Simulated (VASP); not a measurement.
# RbGdO2 (R-3m) in VASP: a series of runs, part 2 of 3

VASP 6.6.1. The steps go on from the part before.

### 3 Single point, PBEsol, collinear spin, ferromagnetic start (15.30 Å³/atom)

This run uses another cell than the first one, of 15.30 Å³/atom.

File INCAR:

```
SYSTEM = RbGdO2
  PREC = Accurate
  ENCUT = 520
  EDIFF = 1E-6
  ISMEAR = -1
  SIGMA = 0.08
  LREAL = .False.
  LASPH = .True.
  NELM = 150
  ALGO = Normal
  ISIF = 2
  LWAVE = .False.
  LCHARG = .False.
  ISPIN = 2
  MAGMOM = 0 7 0 0
  LORBIT = 11
  LMAXMIX = 6
  GGA = PS
  NBANDS = 32
```

File KPOINTS:

```
Automatic mesh
0
Gamma
  9 9 9
  0 0 0
```

File POSCAR:

```
RbGdO2
1.0
    1.6870181923      0.9740004074      6.2066546796
   -1.6870181923      0.9740004074      6.2066546796
    0.0000000000     -1.9480008149      6.2066546796
Rb Gd O
1 1 2
Direct
    0.0000000000      0.0000000000      0.0000000000
    0.5000000000      0.5000000000      0.5000000000
    0.2200000000      0.2200000000      0.2200000000
    0.7800000000      0.7800000000      0.7800000000
```

Potentials or basis: VASP PAW PBE potentials, release 64 (Rb_sv, Gd, O).

The run is started by

```sh
$ cat potpaw_PBE.64/Rb_sv/POTCAR potpaw_PBE.64/Gd/POTCAR potpaw_PBE.64/O/POTCAR > POTCAR
$ mpirun -np 1 vasp_std > vasp.out
```

OUTCAR:

```text
SYSTEM = RbGdO2
   PREC = Accurate
   ENCUT = 520
   EDIFF = 1E-6
   ISMEAR = -1
   LREAL = .False.
   LASPH = .True.
   NELM = 150
   ISIF = 2
   ISPIN = 2
   LORBIT = 11
   GGA = PS

 ion  position               nearest neighbor table
   1  0.000  0.000  0.000-   4 2.87   3 2.87   4 2.87   4 2.87   3 2.87   3 2.87   2 3.66   2 3.66
                             2 3.66   2 3.66   2 3.66   2 3.66
   2  0.500  0.500  0.500-   3 2.19   4 2.19   3 2.19   3 2.19   4 2.19   4 2.19   1 3.66   1 3.66
                             1 3.66   1 3.66   1 3.66   1 3.66
   3  0.220  0.220  0.220-   2 2.19   2 2.19   2 2.19   1 2.87   1 2.87   1 2.87
   4  0.780  0.780  0.780-   2 2.19   2 2.19   2 2.19   1 2.87   1 2.87   1 2.87

  LATTYP: Found a trigonal (rhomboedric) cell.
 ALAT       =     6.5051725178
 COS(alpha) =     0.8654908308

  Lattice vectors:

 A1 = (   1.6870181923,   0.9740004074,   6.2066546796)
 A2 = (  -1.6870181923,   0.9740004074,   6.2066546796)
 A3 = (   0.0000000000,  -1.9480008149,   6.2066546796)

Analysis of symmetry for initial positions (statically):
=====================================================================
 Subroutine PRICEL returns:
 Original cell was already a primitive cell.

 Routine SETGRP: Setting up the symmetry group for a
 trigonal (rhombohedral) supercell.

 Subroutine GETGRP returns: Found 12 space group operations
 (whereof 12 operations were pure point group operations)
 out of a pool of 12 trial point group operations.

The static configuration has the point symmetry D_3d.

Analysis of symmetry for dynamics (positions and initial velocities):
=====================================================================
 Subroutine PRICEL returns:
 Original cell was already a primitive cell.

 Routine SETGRP: Setting up the symmetry group for a
 trigonal (rhombohedral) supercell.

 Subroutine GETGRP returns: Found 12 space group operations
 (whereof 12 operations were pure point group operations)
 out of a pool of 12 trial point group operations.

The dynamic configuration has the point symmetry D_3d.

Analysis of structural, dynamic, and magnetic symmetry:
[... 171 lines left out ...]
 k-point     1 :       0.0000    0.0000    0.0000
  band No.  band energies     occupation
      1     -39.0313      1.00000
      2     -24.1113      1.00000
      3     -17.8128      1.00000
      4     -16.1305      1.00000
      5     -16.1305      1.00000
      6     -13.9601      1.00000
[... 805 lines left out ...]
     30      13.1721      0.00000
     31      13.2219      0.00000

 [... further k-points ...]

 spin component 2

 k-point     1 :       0.0000    0.0000    0.0000
  band No.  band energies     occupation
      1     -36.0347      1.00000
      2     -24.1042      1.00000
      3     -16.4963      1.00000
      4     -13.9676      1.00000
      5     -13.9676      1.00000
      6     -13.8245      1.00000
[... 805 lines left out ...]
     30      13.6375      0.00000
     31      13.6757      0.00000

 [... further k-points ...]

 [bands above 31 left out]

------------------------ aborting loop because EDIFF is reached ----------------------------------------

  FORCE on cell =-STRESS in cart. coord.  units (eV):
  Direction    XX          YY          ZZ          XY          YZ          ZX
  --------------------------------------------------------------------------------------
  -------------------------------------------------------------------------------------
  Total        9.5015338      9.5015338      6.5828995      0.0000000     -0.0000000      0.0000000
  in kB      248.7806306    248.7806306    172.3614219      0.0000000     -0.0000000      0.0000000
  external PRESSURE =     223.3075610 kB  Pullay stress =       0.0000000 kB

 VOLUME and BASIS-vectors are now :
 -----------------------------------------------------------------------------
  energy-cutoff  :      520.00
  volume of cell :       61.19
      direct lattice vectors                 reciprocal lattice vectors
     1.687018192  0.974000407  6.206654680     0.296380918  0.171115603  0.053705797
    -1.687018192  0.974000407  6.206654680    -0.296380918  0.171115603  0.053705797
     0.000000000 -1.948000815  6.206654680     0.000000000 -0.342231205  0.053705797

 POSITION                                       TOTAL-FORCE (eV/Angst)
 -----------------------------------------------------------------------------------
      0.00000      0.00000      0.00000         0.000000      0.000000      0.000000
      0.00000     -0.00000      9.30998         0.000000      0.000000      0.000000
      0.00000     -0.00000      4.09639         0.000000     -0.000000      2.762405
      0.00000     -0.00000     14.52357         0.000000      0.000000     -2.762405
 -----------------------------------------------------------------------------------
    total drift:                                0.000000      0.000000      0.000000

  FREE ENERGIE OF THE ION-ELECTRON SYSTEM (eV)
  ---------------------------------------------------
  free  energy   TOTEN  =       -33.4986605476 eV

  energy  without entropy=      -33.4986601969  energy(sigma->0) =      -33.49866037

 total charge

# of ion       s       p       d       f       tot
--------------------------------------------------
    1        1.948   5.346   0.063   0.000   7.357
    2        2.043   5.704   0.617   7.084  15.448
    3        1.565   3.488   0.000   0.000   5.053
    4        1.565   3.488   0.000   0.000   5.053
--------------------------------------------------
tot          7.123  18.026   0.679   7.084  32.912

 magnetization (x)

# of ion       s       p       d       f       tot
--------------------------------------------------
    1        0.001   0.002   0.004   0.000   0.006
    2       -0.003  -0.067   0.041   6.770   6.741
    3       -0.001   0.006   0.000   0.000   0.004
    4       -0.001   0.006   0.000   0.000   0.004
--------------------------------------------------
tot         -0.005  -0.054   0.045   6.770   6.756
```

OSZICAR:

```text
N       E                     dE             d eps       ncg     rms          rms(c)
DAV:   1     0.295937057293E+03    0.29594E+03   -0.15959E+04 16416   0.590E+03
DAV:   2     0.172407558729E+01   -0.29421E+03   -0.25948E+03 17088   0.685E+02
[... 15 lines left out ...]
DAV:  18    -0.334986772591E+02    0.33365E-04   -0.39138E-04 19640   0.213E-01    0.110E+00
DAV:  19    -0.334986677503E+02    0.95087E-05   -0.10688E-04 18120   0.308E-01    0.750E-01
DAV:  20    -0.334986643909E+02    0.33594E-05   -0.28947E-05 17304   0.304E-01    0.583E-01
DAV:  21    -0.334986623740E+02    0.20169E-05   -0.22383E-05 19496   0.101E-01    0.423E-01
DAV:  22    -0.334986607333E+02    0.16407E-05   -0.11823E-05 15256   0.835E-02    0.243E-01
DAV:  23    -0.334986605476E+02    0.18576E-06   -0.17031E-06  8984   0.434E-02
   1 F= -.33498661E+02 E0= -.33498660E+02  d E =-.350697E-06  mag=     7.0000
```

stdout:

```text
POSCAR found type information on POSCAR RbGdO
 POSCAR found :  3 types and       4 ions
 scaLAPACK will be used
 -----------------------------------------------------------------------------
|                                                                             |
|                                                                             |
|     You enforced a specific xc type in the INCAR file but a different       |
|     I HOPE YOU KNOW WHAT YOU ARE DOING!                                     |
|                                                                             |
 -----------------------------------------------------------------------------

 LDA part: xc-table for (Slater+PW92), standard interpolation
 POSCAR, INCAR and KPOINTS ok, starting setup
 FFT: planning ... GRIDC
 FFT: planning ... GRID_SOFT
 FFT: planning ... GRID
 WAVECAR not read
 entering main loop
```

Run time: 23 min. Hardware: 1 thread of AMD EPYC 9R14 (Zen 4), shared host; peak memory 0.59 GiB.

Results:

```yaml
Free_energy: -33.4987 eV
Pressure: 22.3 GPa
Largest_force: 2.762 eV/Å
Band_gap_on_the_k_mesh: 1.93 eV (least direct gap 2.22 eV)
Net_moment: 7.00 μB per cell
Site_moments: Rb +0.01; Gd +6.74; O +0.00 μB
Valence_electrons_inside_the_program's_atomic_spheres: Rb 7.36; Gd 15.45; O 5.05
```

Forces in eV/Å, atoms in the order of the input:
```
Rb   0.000  0.000  0.000
Gd   0.000  0.000  0.000
O    0.000  0.000  2.762
O    0.000  0.000 -2.762
```

Levels at points of the mesh, in eV from the valence-band top:
Spin up:
| k point | band 20 | band 21 | band 22 | band 23 | band 24 | band 25 | band 26 | band 27 |
| --- | --- | --- | --- | --- | --- | --- | --- | --- |
| (0.00, 0.00, 0.00) | -1.37 | -0.22 | 0.00 | 0.00 | 2.47 | 4.31 | 5.10 | 5.10 |
Spin down:
| k point | band 13 | band 14 | band 15 | band 16 | band 17 | band 18 | band 19 | band 20 |
| --- | --- | --- | --- | --- | --- | --- | --- | --- |
| (0.00, 0.00, 0.00) | -3.92 | -1.94 | -1.55 | -1.55 | 2.57 | 3.35 | 3.67 | 3.67 |

Caveat: the stress differs along the axes, from 17 to 25 GPa; the PAW data sets were made with another functional, which shifts forces and pressure a little; spin-orbit coupling is left out, which moves the levels of the heavy elements; a cell with one magnetic atom can't hold antiferromagnetic order, which such compounds often take; semilocal functionals describe open f shells poorly, which spoils levels, moments and volumes.

[end of part 2 of 3]
